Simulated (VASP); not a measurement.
# MnO2 in VASP: further runs, part 2 of 2

VASP 6.6.1.

### Step 3. Single point, PBE, collinear spin, ferromagnetic start

This run uses another cell than the first one.

Input file INCAR:

```
SYSTEM = MnO2
PREC = Accurate ; ENCUT = 520
EDIFF = 1E-6 ; ISMEAR = 0
SIGMA = 0.1 ; LREAL = .FALSE.
LASPH = .TRUE. ; NELM = 150
ALGO = Normal ; ISIF = 2
LWAVE = .FALSE. ; LCHARG = .TRUE.
ISPIN = 2 ; MAGMOM = 4 0 0
LORBIT = 11 ; LMAXMIX = 4
LDIPOL = .TRUE. ; IDIPOL = 3
DIPOL = 0.5 0.5 0.499 ; GGA = PE
LELF = .TRUE. ; LVHAR = .TRUE.
LVACPOTAV = .TRUE. ; NBANDS = 24
```

Input file KPOINTS:

```
regular mesh
0
G
  6 6 1
  0 0 0
```

Input file POSCAR:

```
MnO2
1.0
    2.9933680000      0.0000000000      0.0000000000
   -1.4966840000      2.5923330000      0.0000000000
    0.0000000000      0.0000000000     17.0000000000
Mn O
1 2
Direct
    0.6666666700      0.3333333300      0.4977488600
    0.0000000000      0.0000000000      0.5640708600
    0.3333333300      0.6666666700      0.4359291400
```

Potentials or basis: VASP PAW PBE potentials, release 64 (Mn_pv, O).

Command:

```
cat potpaw_PBE.64/Mn_pv/POTCAR potpaw_PBE.64/O/POTCAR > POTCAR
mpirun -np 1 vasp_std > vasp.out
```

OUTCAR:

```text
SYSTEM = MnO2
   PREC = Accurate
   ENCUT = 520
   EDIFF = 1E-6
   ISMEAR = 0
   LREAL = .FALSE.
   LASPH = .TRUE.
   NELM = 150
   ISIF = 2
   ISPIN = 2
   LORBIT = 11
   GGA = PE

 ion  position               nearest neighbor table
   1  0.667  0.333  0.498-   3 2.02   3 2.02   3 2.02   2 2.06   2 2.06   2 2.06
   2  0.000  0.000  0.564-   1 2.06   1 2.06   1 2.06
   3  0.333  0.667  0.436-   1 2.02   1 2.02   1 2.02

  LATTYP: Found a hexagonal cell.
 ALAT       =     2.9933680000
 C/A-ratio  =     5.6792215324

  Lattice vectors:
[... 584 lines left out ...]
  energy-cutoff  :      520.00
  volume of cell :      131.92
      direct lattice vectors                 reciprocal lattice vectors
     2.993368000  0.000000000  0.000000000     0.334071855  0.192876455  0.000000000
    -1.496684000  2.592333000  0.000000000     0.000000000  0.385752911  0.000000000
     0.000000000  0.000000000 17.000000000     0.000000000  0.000000000  0.058823529

 POSITION                                       TOTAL-FORCE (eV/Angst)
 -----------------------------------------------------------------------------------
      1.49668      0.86411      8.46173        -0.000000      0.000000      0.694946
      0.00000      0.00000      9.58920        -0.000000     -0.000000     -2.886562
     -0.00000      1.72822      7.41080         0.000000      0.000000      2.191616
 -----------------------------------------------------------------------------------
    total drift:                                0.000008     -0.000004     -0.000052

  FREE ENERGIE OF THE ION-ELECTRON SYSTEM (eV)
  ---------------------------------------------------
  free  energy   TOTEN  =       -23.2404499110 eV

  energy  without entropy=      -23.2404499110  energy(sigma->0) =      -23.24044991

 vacuum level on the upper side and lower side of the slab         2.917         2.619

 total charge

# of ion       s       p       d       tot
------------------------------------------
    1        0.286   6.318   4.766  11.370
    2        1.587   3.274   0.000   4.862
    3        1.583   3.310   0.000   4.894
--------------------------------------------------
tot          3.457  12.903   4.766  21.126

 magnetization (x)

# of ion       s       p       d       tot
------------------------------------------
    1        0.029   0.032   2.972   3.033
    2        0.003  -0.070   0.000  -0.067
    3        0.003  -0.034   0.000  -0.031
--------------------------------------------------
tot          0.036  -0.072   2.972   2.936
```

OSZICAR:

```text
N       E                     dE             d eps       ncg     rms          rms(c)
DAV:   1     0.190895249353E+03    0.19090E+03   -0.13009E+04   784   0.859E+02
DAV:   2    -0.108585855421E+02   -0.20175E+03   -0.18859E+03   800   0.250E+02
[... 18 lines left out ...]
DAV:  21    -0.232403884842E+02   -0.75065E-04   -0.44214E-06   648   0.116E-02    0.292E-03
DAV:  22    -0.232404249758E+02   -0.36492E-04   -0.20475E-06   624   0.581E-03    0.289E-03
DAV:  23    -0.232404359323E+02   -0.10956E-04   -0.15378E-06   624   0.546E-03    0.319E-03
DAV:  24    -0.232404484782E+02   -0.12546E-04   -0.62329E-07   552   0.435E-03    0.105E-03
DAV:  25    -0.232404497682E+02   -0.12900E-05   -0.11875E-07   568   0.208E-03    0.442E-04
DAV:  26    -0.232404499110E+02   -0.14274E-06   -0.28020E-08   480   0.856E-04
   1 F= -.23240450E+02 E0= -.23240450E+02  d E =-.368982E-20  mag=     3.0000
```

stdout:

```text
POSCAR found type information on POSCAR MnO
 POSCAR found :  2 types and       3 ions
 scaLAPACK will be used
 LDA part: xc-table for (Slater+PW92), standard interpolation
 POSCAR, INCAR and KPOINTS ok, starting setup
 FFT: planning ... GRIDC
 FFT: planning ... GRID_SOFT
 FFT: planning ... GRID
 WAVECAR not read
 entering main loop
 -----------------------------------------------------------------------------
|                                                                             |
|           W    W    AA    RRRRR   N    N  II  N    N   GGGG   !!!           |
|           W    W   A  A   R    R  NN   N  II  NN   N  G    G  !!!           |
|           W    W  A    A  R    R  N N  N  II  N N  N  G       !!!           |
|           W WW W  AAAAAA  RRRRR   N  N N  II  N  N N  G  GGG   !            |
|           WW  WW  A    A  R   R   N   NN  II  N   NN  G    G                |
|           W    W  A    A  R    R  N    N  II  N    N   GGGG   !!!           |
|                                                                             |
|     Did not find any points to average over, which means that no vacuum     |
|     field-free region was found. Please increase the size of  your cell     |
|     in the dimension of the dipole correction to obtain accurate            |
|     workfunction values.                                                    |
|                                                                             |
 -----------------------------------------------------------------------------
```

Wall time 2.2 min (1 thread of Intel Xeon 8259CL, shared host); peak memory 0.31 GiB.

What came out:

- Free energy: -23.2404 eV
- Largest force: 2.887 eV/Å
- Band gap on the k mesh: 1.56 eV (least direct gap 1.71 eV)
- Net moment: 3.00 μB per cell
- Site moments: Mn +3.03; O -0.07, -0.03 μB
- Valence electrons inside the program's atomic spheres: Mn 11.37; O 4.86, 4.89

Forces in eV/Å, atoms in the order of the input:
```
Mn   0.000  0.000  0.695
O    0.000  0.000 -2.887
O    0.000  0.000  2.192
```

Levels at points of the mesh, in eV from the valence-band top:
Spin up:
```
           k point  band 11  band 12  band 13  band 14  band 15  band 16  band 17  band 18
(0.00, 0.00, 0.00)    -0.76    -0.43    -0.43    -0.24     2.45     2.45     6.62     8.06
(0.50, 0.00, 0.00)    -1.43    -1.37    -1.17    -0.73     1.99     2.36    10.75    11.96
```
Spin down:
```tsv
k point	band 9	band 10	band 11	band 12	band 13	band 14
(0.00, 0.00, 0.00)	-0.82	-0.52	-0.52	1.58	1.58	2.56
(0.50, 0.00, 0.00)	-2.09	-1.53	-1.20	1.56	2.21	2.46
```

Caveat: only a ferromagnetic start was run, and an antiferromagnetic order may lie lower in energy.

### Step 4. Single point, PBE, collinear spin, ferromagnetic start

This run uses another cell than the first one.

Input file INCAR:

```
PREC = Accurate
ENCUT = 520
EDIFF = 1E-6
ISMEAR = 0
SIGMA = 0.1
LREAL = False
LASPH = True
NELM = 150
ALGO = Normal
ISIF = 2
LWAVE = False
LCHARG = True
ISPIN = 2
MAGMOM = 4 0 0
LORBIT = 11
LMAXMIX = 4
LDIPOL = True
IDIPOL = 3
DIPOL = 0.5 0.5 0.499
GGA = PE
LELF = True
LVHAR = True
LVACPOTAV = True
NBANDS = 24
```

Input file KPOINTS:

```
Automatic mesh
0
Gamma
  6 6 1
```

POSCAR is that of step 3.

Command:

```
cat potpaw_PBE.64/Mn_pv/POTCAR potpaw_PBE.64/O/POTCAR > POTCAR
mpirun -np 1 vasp_std > vasp.out
```

It took 2.2 min on 1 thread of Intel Xeon 8259CL, shared host; peak memory 0.31 GiB.

Results (log left out):

| Item | Value |
| --- | --- |
| Free energy | -23.2404 eV |
| Largest force | 2.887 eV/Å |
| Band gap on the k mesh | 1.56 eV (least direct gap 1.71 eV) |
| Net moment | 3.00 μB per cell |
| Site moments | Mn +3.03; O -0.07, -0.03 μB |
| Valence electrons inside the program's atomic spheres | Mn 11.37; O 4.86, 4.89 |

Forces on the atoms (eV/Å):
```
Mn   0.000  0.000  0.695
O    0.000  0.000 -2.887
O    0.000  0.000  2.192
```

Levels at points of the mesh, in eV from the valence-band top:
Spin up:
```tsv
k point	band 10	band 11	band 12	band 13	band 14	band 15	band 16	band 17	band 18	band 19
(0.00, 0.00, 0.00)	-1.83	-0.76	-0.43	-0.43	-0.24	2.45	2.45	6.62	8.06	8.53
(0.50, 0.00, 0.00)	-1.53	-1.43	-1.37	-1.17	-0.73	1.99	2.36	10.75	11.96	12.74
```
Spin down:
```tsv
k point	band 9	band 10	band 11	band 12	band 13	band 14
(0.00, 0.00, 0.00)	-0.82	-0.52	-0.52	1.58	1.58	2.56
(0.50, 0.00, 0.00)	-2.09	-1.53	-1.20	1.56	2.21	2.46
```

Caveat: only a ferromagnetic start was run, and an antiferromagnetic order may lie lower in energy.
